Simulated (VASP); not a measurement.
**Which magnetic order does Co3O4 take?**

Is Co3O4 a ferromagnet or an antiferromagnet at this level? The start is a cell from a database of measured crystal structures.

Method: PBE, DFT+U (Co d 3.5 eV), spin-polarised, from parallel moments; plane waves and PAW (Co, O), in the first sound run; inputs show where later runs differ, in VASP 6.6.1.

The database entry behind the starting cell differs from later determinations by our own check (0.1 to 0.3 % short, probably kX units), so it need not match the best structure at ambient conditions.

### 1. The structure

It takes space group Fd-3m (No. 227, cubic). The conventional cell has a = 8.065 Å, b = 8.065 Å, c = 8.065 Å, α = 90.00°, β = 90.00°, γ = 90.00°. Nearest to Co lie 6 O at 1.92 Å. Co has 4 O at 1.93 Å nearest. O has 4 Co at 1.92 to 1.93 Å nearest. Farther neighbours and most contacts between anions are not listed.

### 2. Magnetic order, start order ferro

Each run starts from other signs of the moments at the same geometry and cutoff; gentle mixing helps it keep them. Any wave vector in a name is a fraction of the reciprocal vectors of the first cell as typed.

Contents of INCAR:

```
SYSTEM = Co3O4
PREC = Normal
ENCUT = 480
EDIFF = 1E-06
NELM = 150
ISMEAR = -1
SIGMA = 0.1
LREAL = .FALSE.
ALGO = Normal
GGA = PE
NBANDS = 73
ISPIN = 2
MAGMOM = 3 3 3 3 3 3 0 0 0 0 0 0 0 0
LDAU = .TRUE.
LDAUTYPE = 2
LDAUL = 2 -1
LDAUU = 3.5 0
LDAUJ = 0 0
LDAUPRINT = 1
LASPH = .TRUE.
LMAXMIX = 4
LORBIT = 11
LWAVE = .FALSE.
LCHARG = .TRUE.
KPAR = 4
AMIX = 0.2
BMIX = 1E-04
AMIX_MAG = 0.8
BMIX_MAG = 1E-04
```

Contents of POSCAR:

```
Co3O4
1.0
    0.0000000000      4.0325000000      4.0325000000
    4.0325000000      0.0000000000      4.0325000000
    4.0325000000      4.0325000000      0.0000000000
Co O
6 8
Direct
    0.6250000000      0.6250000000      0.6250000000
    0.1250000000      0.6250000000      0.6250000000
    0.6250000000      0.6250000000      0.1250000000
    0.6250000000      0.1250000000      0.6250000000
    0.0000000000      0.0000000000      0.0000000000
    0.2500000000      0.2500000000      0.2500000000
    0.3880000000      0.3880000000      0.3880000000
    0.4140000000      0.8620000000      0.8620000000
    0.3880000000      0.3880000000      0.8360000000
    0.8620000000      0.4140000000      0.8620000000
    0.8360000000      0.3880000000      0.3880000000
    0.8620000000      0.8620000000      0.8620000000
    0.3880000000      0.8360000000      0.3880000000
    0.8620000000      0.8620000000      0.4140000000
```

Contents of KPOINTS:

```
Automatic mesh
0
Gamma
8 8 8
0 0 0
```

Potentials, in the order of the species: Co and O (PBE family, release 64).

Started as:

```sh
mpirun -np 4 vasp_std
```

Output:

```text
[banner, memory and clock lines left out]
running    4 mpi-ranks, on    1 nodes
 distrk:  each k-point on    1 cores,    4 groups
 distr:  one band on    1 cores,    1 groups

 POSCAR found type information on POSCAR CoO
 POSCAR found :  2 types and      14 ions
 LDA part: xc-table for (Slater+PW92), standard interpolation
 POSCAR, INCAR and KPOINTS ok, starting setup
 FFT: planning ... GRIDC
 FFT: planning ... GRID_SOFT
 FFT: planning ... GRID
 WAVECAR not read
 entering main loop
       N       E                     dE             d eps       ncg     rms          rms(c)
DAV:   1     0.120399377213E+04    0.12040E+04   -0.42946E+04  8468   0.164E+03
DAV:   2     0.115244467562E+03   -0.10887E+04   -0.97888E+03  8676   0.438E+02
DAV:   3    -0.918257812782E+02   -0.20707E+03   -0.18899E+03  8977   0.204E+02
DAV:   4    -0.104352526776E+03   -0.12527E+02   -0.12339E+02  9722   0.535E+01
DAV:   5    -0.104624656682E+03   -0.27213E+00   -0.27170E+00  9928   0.788E+00    0.666E+01
DAV:   6    -0.864667108294E+02    0.18158E+02   -0.52021E+01 12502   0.928E+01    0.736E+01
DAV:   7    -0.823121489611E+02    0.41546E+01   -0.80443E+01 11338   0.102E+02    0.656E+01
DAV:   8    -0.793525616630E+02    0.29596E+01   -0.10315E+01 12495   0.329E+01    0.430E+01
DAV:   9    -0.792161936487E+02    0.13637E+00   -0.22395E+01 11767   0.636E+01    0.385E+01
DAV:  10    -0.794970962043E+02   -0.28090E+00   -0.99705E+00 11847   0.318E+01    0.191E+01
DAV:  11    -0.805807509474E+02   -0.10837E+01   -0.37211E+00 13311   0.373E+01    0.752E+00
DAV:  12    -0.810263977223E+02   -0.44565E+00   -0.14929E+00 10579   0.818E+00    0.592E+00
DAV:  13    -0.812575672177E+02   -0.23117E+00   -0.14259E-01 13550   0.621E+00    0.414E+00
DAV:  14    -0.812842918907E+02   -0.26725E-01   -0.11123E-01 12491   0.819E+00    0.240E+00
DAV:  15    -0.813129978177E+02   -0.28706E-01   -0.13598E-01 11783   0.294E+00    0.162E+00
DAV:  16    -0.813335334779E+02   -0.20536E-01   -0.23804E-02 12457   0.278E+00    0.831E-01
DAV:  17    -0.813384631910E+02   -0.49297E-02   -0.20541E-02 12216   0.154E+00    0.536E-01
DAV:  18    -0.813405827241E+02   -0.21195E-02   -0.11790E-02  9790   0.117E+00    0.344E-01
DAV:  19    -0.813416603206E+02   -0.10776E-02   -0.26432E-03 10934   0.917E-01    0.271E-01
DAV:  20    -0.813419728643E+02   -0.31254E-03   -0.13896E-03 10431   0.677E-01    0.188E-01
DAV:  21    -0.813420688226E+02   -0.95958E-04   -0.36849E-04 10143   0.172E-01    0.153E-01
DAV:  22    -0.813420857785E+02   -0.16956E-04   -0.25252E-04 12174   0.338E-01    0.678E-02
DAV:  23    -0.813421248808E+02   -0.39102E-04   -0.17662E-04 13120   0.229E-01    0.612E-02
DAV:  24    -0.813421326181E+02   -0.77374E-05   -0.11123E-04 10853   0.843E-02    0.295E-02
DAV:  25    -0.813421390598E+02   -0.64416E-05   -0.42866E-05 11111   0.813E-02    0.148E-02
DAV:  26    -0.813421402312E+02   -0.11714E-05   -0.61834E-06 10304   0.214E-02    0.114E-02
DAV:  27    -0.813421401473E+02    0.83910E-07   -0.18256E-06  6127   0.897E-03
   1 F= -.81342140E+02 E0= -.81228551E+02  d E =-.227179E+00  mag=    20.3118
```

Wall time 84 s (4 MPI ranks of Intel Xeon 6975P-C (Granite Rapids), shared host); peak memory 1.7 GiB; 5.6 min of CPU time.

The logs omit lines about the potential files and the build; timing stands in the text.

OUTCAR, selected parts (step 2):

```text
ion  position               nearest neighbor table
   1  0.625  0.625  0.625-   8 1.92  10 1.92  11 1.92  13 1.92   9 1.92  14 1.92   2 2.85   3 2.85
                             4 2.85   3 2.85   4 2.85   2 2.85
   2  0.125  0.625  0.625-   9 1.92  10 1.92  13 1.92  14 1.92   7 1.92  12 1.92   1 2.85   3 2.85
                             4 2.85   1 2.85   3 2.85   4 2.85
   3  0.625  0.625  0.125-   8 1.92  10 1.92  11 1.92  13 1.92  12 1.92   7 1.92   1 2.85   1 2.85
                             2 2.85   4 2.85   4 2.85   2 2.85
   4  0.625  0.125  0.625-   8 1.92   9 1.92  11 1.92  14 1.92  12 1.92   7 1.92   1 2.85   3 2.85
                             1 2.85   2 2.85   3 2.85   2 2.85
   5  0.000  0.000  0.000-  12 1.93  10 1.93   8 1.93  14 1.93
   6  0.250  0.250  0.250-   7 1.93   9 1.93  11 1.93  13 1.93
   7  0.388  0.388  0.388-   2 1.92   3 1.92   4 1.92   6 1.93
   8  0.414  0.862  0.862-   3 1.92   4 1.92   1 1.92   5 1.93
   9  0.388  0.388  0.836-   2 1.92   4 1.92   1 1.92   6 1.93
  10  0.862  0.414  0.862-   2 1.92   3 1.92   1 1.92   5 1.93
  11  0.836  0.388  0.388-   3 1.92   4 1.92   1 1.92   6 1.93
  12  0.862  0.862  0.862-   2 1.92   3 1.92   4 1.92   5 1.93
  13  0.388  0.836  0.388-   2 1.92   3 1.92   1 1.92   6 1.93
  14  0.862  0.862  0.414-   2 1.92   4 1.92   1 1.92   5 1.93

  LATTYP: Found a face centered cubic cell.
 ALAT       =     8.0650000000

 Subroutine GETGRP returns: Found 48 space group operations
 (whereof 24 operations were pure point group operations)

The static configuration has the point symmetry T_d .
 The point group associated with its full space group is O_h .

 Found     29 irreducible k-points:

   k-points           NKPTS =     29   k-points in BZ     NKDIM =     29   number of bands    NBANDS=     73

   dimension x,y,z NGX =    32 NGY =   32 NGZ =   32
   dimension x,y,z NGXF=    64 NGYF=   64 NGZF=   64

   ENCUT  =  480.0 eV  35.28 Ry    5.94 a.u.  10.19 10.19 10.19*2*pi/ulx,y,z

   NELECT =     102.0000    total number of electrons

 k-points in reciprocal lattice and weights: Automatic mesh
   0.00000000  0.00000000  0.00000000       0.002
   0.12500000  0.00000000  0.00000000       0.016
   0.25000000  0.00000000  0.00000000       0.016
   0.37500000  0.00000000  0.00000000       0.016
   0.50000000  0.00000000  0.00000000       0.008
   0.12500000  0.12500000  0.00000000       0.012
   0.25000000  0.12500000  0.00000000       0.047
   0.37500000  0.12500000  0.00000000       0.047
   0.50000000  0.12500000  0.00000000       0.047
[...]
-0.37500000  0.50000000  0.12500000       0.023
  -0.25000000  0.50000000  0.25000000       0.012

atom =   1  type =  1  l = 2

 onsite density matrix

spin component  1

  0.9834 -0.0003 -0.0003 -0.0003 -0.0000
 -0.0003  0.9834  0.0001 -0.0003 -0.0002
 -0.0003  0.0001  1.0467  0.0001  0.0000
 -0.0003 -0.0003  0.0001  0.9834  0.0002
 -0.0000 -0.0002  0.0000  0.0002  1.0467

spin component  2

  0.4457  0.2567  0.0627  0.2567 -0.0000
  0.2567  0.4457 -0.0314  0.2567  0.0543
  0.0627 -0.0314  0.3822 -0.0314  0.0000
  0.2567  0.2567 -0.0314  0.4457 -0.0543
 -0.0000  0.0543  0.0000 -0.0543  0.3822

 occupancies and eigenvectors

  o =  0.1622  v =  0.0000  0.0000  0.0000  0.0000  0.0000 -0.1868  0.7411  0.0799 -0.5543 -0.3198      0.0000  0.0000  0.0000  0.0000  0.0000  0.0000  0.0000  0.0000  0.0000  0.0000
  o =  0.1622  v =  0.0000  0.0000  0.0000  0.0000  0.0000  0.7479 -0.2122 -0.3198 -0.5357 -0.0799      0.0000  0.0000  0.0000  0.0000  0.0000  0.0000  0.0000  0.0000  0.0000  0.0000
  o =  0.4090  v =  0.0000  0.0000  0.0000  0.0000  0.0000  0.1186  0.1500  0.4158 -0.2686  0.8476      0.0000  0.0000  0.0000  0.0000  0.0000  0.0000  0.0000  0.0000  0.0000  0.0000
  o =  0.4090  v =  0.0000  0.0000  0.0000  0.0000  0.0000  0.2417 -0.2235  0.8476 -0.0182 -0.4158      0.0000  0.0000  0.0000  0.0000  0.0000  0.0000  0.0000  0.0000  0.0000  0.0000
  o =  0.9592  v =  0.0000  0.0000  0.0000  0.0000  0.0000  0.5774  0.5774  0.0000  0.5774  0.0000      0.0000  0.0000  0.0000  0.0000  0.0000  0.0000  0.0000  0.0000  0.0000  0.0000
  o =  0.9829  v = -0.5774 -0.5774  0.0000 -0.5774 -0.0000  0.0000  0.0000  0.0000  0.0000  0.0000      0.0000  0.0000  0.0000  0.0000  0.0000  0.0000  0.0000  0.0000  0.0000  0.0000
  o =  0.9837  v =  0.3240 -0.8110  0.0020  0.4870 -0.0047  0.0000  0.0000  0.0000  0.0000  0.0000      0.0000  0.0000  0.0000  0.0000  0.0000  0.0000  0.0000  0.0000  0.0000  0.0000
  o =  0.9837  v = -0.7494  0.0941 -0.0047  0.6553 -0.0020  0.0000  0.0000  0.0000  0.0000  0.0000      0.0000  0.0000  0.0000  0.0000  0.0000  0.0000  0.0000  0.0000  0.0000  0.0000
  o =  1.0467  v =  0.0000 -0.0036 -0.0000  0.0036  1.0000  0.0000  0.0000  0.0000  0.0000  0.0000      0.0000  0.0000  0.0000  0.0000  0.0000  0.0000  0.0000  0.0000  0.0000  0.0000
  o =  1.0467  v = -0.0042  0.0021  1.0000  0.0021  0.0000  0.0000  0.0000  0.0000  0.0000  0.0000      0.0000  0.0000  0.0000  0.0000  0.0000  0.0000  0.0000  0.0000  0.0000  0.0000

atom =   2  type =  1  l = 2

 onsite density matrix

spin component  1

  0.9834  0.0003  0.0003 -0.0003 -0.0000
  0.0003  0.9834  0.0001  0.0003 -0.0002
  0.0003  0.0001  1.0467 -0.0001  0.0000
 -0.0003  0.0003 -0.0001  0.9834 -0.0002
 -0.0000 -0.0002  0.0000 -0.0002  1.0467

spin component  2

  0.4457 -0.2567 -0.0627  0.2567 -0.0000
 -0.2567  0.4457 -0.0314 -0.2567  0.0543
 -0.0627 -0.0314  0.3822  0.0314 -0.0000
  0.2567 -0.2567  0.0314  0.4457  0.0543
 -0.0000  0.0543 -0.0000  0.0543  0.3822

 occupancies and eigenvectors

  o =  0.1622  v =  0.0000  0.0000  0.0000  0.0000  0.0000  0.7553  0.5111  0.3230 -0.2441 -0.0659      0.0000  0.0000  0.0000  0.0000  0.0000  0.0000  0.0000  0.0000  0.0000  0.0000
  o =  0.1622  v =  0.0000  0.0000  0.0000  0.0000  0.0000  0.1542 -0.5770  0.0659 -0.7312  0.3230      0.0000  0.0000  0.0000  0.0000  0.0000  0.0000  0.0000  0.0000  0.0000  0.0000
  o =  0.4090  v =  0.0000  0.0000  0.0000  0.0000  0.0000  0.2690  0.1271 -0.9436 -0.1420 -0.0302      0.0000  0.0000  0.0000  0.0000  0.0000  0.0000  0.0000  0.0000  0.0000  0.0000
  o =  0.4090  v =  0.0000  0.0000  0.0000  0.0000  0.0000  0.0086  0.2373 -0.0302  0.2287  0.9436      0.0000  0.0000  0.0000  0.0000  0.0000  0.0000  0.0000  0.0000  0.0000  0.0000
  o =  0.9592  v =  0.0000  0.0000  0.0000  0.0000  0.0000  0.5774 -0.5774  0.0000  0.5774 -0.0000      0.0000  0.0000  0.0000  0.0000  0.0000  0.0000  0.0000  0.0000  0.0000  0.0000
  o =  0.9829  v = -0.5774  0.5774  0.0000 -0.5774 -0.0000  0.0000  0.0000  0.0000  0.0000  0.0000      0.0000  0.0000  0.0000  0.0000  0.0000  0.0000  0.0000  0.0000  0.0000  0.0000
[...]
o =  0.9292  v =  0.0000  0.0000  0.0000  0.0000  0.0000  0.0000 -0.0000  0.9999 -0.0000  0.0151      0.0000  0.0000  0.0000  0.0000  0.0000  0.0000  0.0000  0.0000  0.0000  0.0000
  o =  0.9689  v =  0.0000  0.0000 -0.3248 -0.0000 -0.9458  0.0000  0.0000  0.0000  0.0000  0.0000      0.0000  0.0000  0.0000  0.0000  0.0000  0.0000  0.0000  0.0000  0.0000  0.0000
  o =  0.9689  v =  0.0000 -0.0000 -0.9458 -0.0000  0.3248  0.0000  0.0000  0.0000  0.0000  0.0000      0.0000  0.0000  0.0000  0.0000  0.0000  0.0000  0.0000  0.0000  0.0000  0.0000
  o =  0.9913  v =  0.0000  0.9973 -0.0000 -0.0728  0.0000  0.0000  0.0000  0.0000  0.0000  0.0000      0.0000  0.0000  0.0000  0.0000  0.0000  0.0000  0.0000  0.0000  0.0000  0.0000
  o =  0.9913  v =  0.0000  0.0728 -0.0000  0.9973 -0.0000  0.0000  0.0000  0.0000  0.0000  0.0000      0.0000  0.0000  0.0000  0.0000  0.0000  0.0000  0.0000  0.0000  0.0000  0.0000
  o =  0.9913  v =  1.0000  0.0000  0.0000  0.0000  0.0000  0.0000  0.0000  0.0000  0.0000  0.0000      0.0000  0.0000  0.0000  0.0000  0.0000  0.0000  0.0000  0.0000  0.0000  0.0000

 average (electrostatic) potential at core
       1 -82.9433       2 -82.9433       3 -82.9433       4 -82.9433       5 -81.6885
       6 -81.6885       7 -68.3588       8 -68.3588       9 -68.3588      10 -68.3588
      11 -68.3588      12 -68.3588      13 -68.3588      14 -68.3588

 E-fermi :   6.8900

 spin component 1
 k-point     1 :       0.0000    0.0000    0.0000
  band No.  band energies     occupation
    ...
     56       6.7047      0.86445
     57       6.7047      0.86442
     58       6.7955      0.71994
     59       6.7956      0.71989
     60       6.7956      0.71984
     61       7.0935      0.11548
     62       7.0936      0.11546
     63      10.5187      0.00000
     64      14.6177      0.00000
     65      14.6177      0.00000
    ...

 k-point     2 :       0.1250    0.0000    0.0000
  band No.  band energies     occupation
    ...
     56       6.6381      0.92541
     57       6.6611      0.90794
     58       6.6771      0.89361
     59       6.7648      0.77751
     60       6.7649      0.77744
     61       7.0382      0.18506
     62       7.0382      0.18501
     63      10.7532      0.00000
     64      14.3622      0.00000
     65      14.6705      0.00000
    ...

 k-point     3 :       0.2500    0.0000    0.0000
  band No.  band energies     occupation
    ...
     56       6.4349      0.98955
     57       6.4349      0.98955
     58       6.5516      0.96720
     59       6.6707      0.89961
     60       6.6707      0.89958
     61       6.9585      0.33513
     62       6.9585      0.33502
     63      11.3406      0.00000
     64      13.9694      0.00000
     65      14.8370      0.00000
    ...

 k-point     4 :       0.3750    0.0000    0.0000
  band No.  band energies     occupation
    ...
     56       6.2574      0.99821
     57       6.2574      0.99821
     58       6.4344      0.98960
     59       6.5106      0.97799
     60       6.5106      0.97798
     61       6.9300      0.40127
     62       6.9300      0.40113
     63      12.0630      0.00000
     64      13.5046      0.00000
     65      15.0309      0.00000
    ...

 k-point     5 :       0.5000    0.0000    0.0000
  band No.  band energies     occupation
    ...
     56       6.2310      0.99863
     57       6.2311      0.99863
     58       6.3834      0.99373
     59       6.4089      0.99192
     60       6.4090      0.99192
     61       6.9251      0.41298
     62       6.9252      0.41284
     63      12.5840      0.00000
     64      13.0951      0.00000
     65      15.1171      0.00000
    ...

 k-point     6 :       0.1250    0.1250    0.0000
  band No.  band energies     occupation
    ...
     56       6.5896      0.95274
     57       6.5896      0.95274
     58       6.7143      0.85280
     59       6.7838      0.74300
     60       6.7838      0.74295
     61       6.9465      0.36225
     62       7.0638      0.14955
     63      10.8344      0.00000
     64      14.4278      0.00000
     65      14.6360      0.00000
    ...

  Total       23.5999445     23.5999445     23.5999445      0.0000000     -0.0000000      0.0000000
  in kB      288.3157983    288.3157983    288.3157983      0.0000000     -0.0000000      0.0000000
  external PRESSURE =     288.3157983 kB  Pullay stress =       0.0000000 kB

  energy-cutoff  :      480.00
  volume of cell :      131.15
      direct lattice vectors                 reciprocal lattice vectors
     0.000000000  4.032500000  4.032500000    -0.123992560  0.123992560  0.123992560
     4.032500000  0.000000000  4.032500000     0.123992560 -0.123992560  0.123992560
     4.032500000  4.032500000  0.000000000     0.123992560  0.123992560 -0.123992560

 POSITION                                       TOTAL-FORCE (eV/Angst)
 -----------------------------------------------------------------------------------
      5.04062      5.04062      5.04062         0.000000     -0.000000     -0.000000
      5.04062      3.02437      3.02437         0.000000     -0.000000     -0.000000
      3.02437      3.02437      5.04062         0.000000      0.000000     -0.000000
      3.02437      5.04062      3.02437         0.000000     -0.000000     -0.000000
      0.00000      0.00000      0.00000         0.000000     -0.000000     -0.000000
      2.01625      2.01625      2.01625         0.000000      0.000000     -0.000000
      3.12922      3.12922      3.12922        -1.177088     -1.177088     -1.177088
      6.95203      5.14547      5.14547         1.177088     -1.177088     -1.177088
      4.93578      4.93578      3.12922         1.177088      1.177088     -1.177088
      5.14547      6.95203      5.14547        -1.177088      1.177088     -1.177088
      3.12922      4.93578      4.93578        -1.177088      1.177088      1.177088
      6.95203      6.95203      6.95203         1.177088      1.177088      1.177088
      4.93578      3.12922      4.93578         1.177088     -1.177088      1.177088
      5.14547      5.14547      6.95203        -1.177088     -1.177088      1.177088
 -----------------------------------------------------------------------------------
    total drift:                               -0.000000     -0.000000     -0.000000

  FREE ENERGIE OF THE ION-ELECTRON SYSTEM (eV)
  ---------------------------------------------------
  free  energy   TOTEN  =       -81.3421401473 eV

  energy  without entropy=      -81.1149611263  energy(sigma->0) =      -81.22855064

 total charge
# of ion       s       p       d       tot
------------------------------------------
    1        0.434   0.677   7.109   8.220
    2        0.434   0.677   7.109   8.220
    3        0.434   0.677   7.109   8.220
    4        0.434   0.677   7.109   8.220
    5        0.378   0.482   7.148   8.008
    6        0.378   0.482   7.148   8.008
    7        1.568   3.516   0.000   5.084
    8        1.568   3.516   0.000   5.084
    9        1.568   3.516   0.000   5.084
   10        1.568   3.516   0.000   5.084
   11        1.568   3.516   0.000   5.084
   12        1.568   3.516   0.000   5.084
   13        1.568   3.516   0.000   5.084
   14        1.568   3.516   0.000   5.084
--------------------------------------------------
tot         15.040  31.797  42.731  89.568

 magnetization (x)
# of ion       s       p       d       tot
------------------------------------------
    1        0.016   0.025   2.939   2.980
    2        0.016   0.025   2.939   2.980
    3        0.016   0.025   2.939   2.980
    4        0.016   0.025   2.939   2.980
    5        0.021   0.070   2.645   2.736
    6        0.021   0.070   2.645   2.736
    7        0.023   0.280   0.000   0.303
    8        0.023   0.280   0.000   0.303
    9        0.023   0.280   0.000   0.303
   10        0.023   0.280   0.000   0.303
   11        0.023   0.280   0.000   0.303
   12        0.023   0.280   0.000   0.303
   13        0.023   0.280   0.000   0.303
   14        0.023   0.280   0.000   0.303
--------------------------------------------------
tot          0.290   2.475  17.048  19.813

[... 6 further parts left out ...]
```

The magnetic state follows from one typed start and may not be the lowest.

Numbers from this step:

```
electronic cycles                                 : 27
electrons                                         : 102
free energy (TOTEN)                               : -81.3421 eV
energy at zero smearing                           : -81.2286 eV
Fermi energy                                      : 6.89 eV
moment of the cell, from the last line of the log : 20.31 μB
metallic                                          : yes
```

Spin moment in the PAW sphere by atom:

| atom | spin moment in the PAW sphere (μB) |
| --- | --- |
| Co1 | 2.98 |
| Co2 | 2.98 |
| Co3 | 2.98 |
| Co4 | 2.98 |
| Co5 | 2.74 |
| Co6 | 2.74 |
| O7 | 0.30 |
| O8 | 0.30 |
| O9 | 0.30 |
| O10 | 0.30 |
| O11 | 0.30 |
| O12 | 0.30 |
| O13 | 0.30 |
| O14 | 0.30 |

Force by atom:

| atom | x (eV/Å) | y (eV/Å) | z (eV/Å) | size |
| --- | --- | --- | --- | --- |
| Co1 | 0.00 | 0.00 | 0.00 | 0.00 |
| Co2 | 0.00 | 0.00 | 0.00 | 0.00 |
| Co3 | 0.00 | 0.00 | 0.00 | 0.00 |
| Co4 | 0.00 | 0.00 | 0.00 | 0.00 |
| Co5 | 0.00 | 0.00 | 0.00 | 0.00 |
| Co6 | 0.00 | 0.00 | 0.00 | 0.00 |
| O7 | -1.18 | -1.18 | -1.18 | 2.04 |
| O8 | 1.18 | -1.18 | -1.18 | 2.04 |
| O9 | 1.18 | 1.18 | -1.18 | 2.04 |
| O10 | -1.18 | 1.18 | -1.18 | 2.04 |
| O11 | -1.18 | 1.18 | 1.18 | 2.04 |
| O12 | 1.18 | 1.18 | 1.18 | 2.04 |
| O13 | 1.18 | -1.18 | 1.18 | 2.04 |
| O14 | -1.18 | -1.18 | 1.18 | 2.04 |

[end of part 1 of 3]

[Lines on the potential files, build, host, timing and source positions are cut from VASP's logs without a mark.]

[Logs are printed without paths, hosts, clocks, repeated set-up lines and the standing remarks that a program may print on its own settings, such as how far it seeks lower states.]

[Hosts, paths, dates, database ids (printed as entryN), source tags and the programs' standing remarks are cut or masked in the printed files.]

[Runs that stopped without an error message from VASP are left out.]

[In band tables of VASP the shares of atoms and orbitals are scaled to a sum of 1 inside the atoms' spheres.]
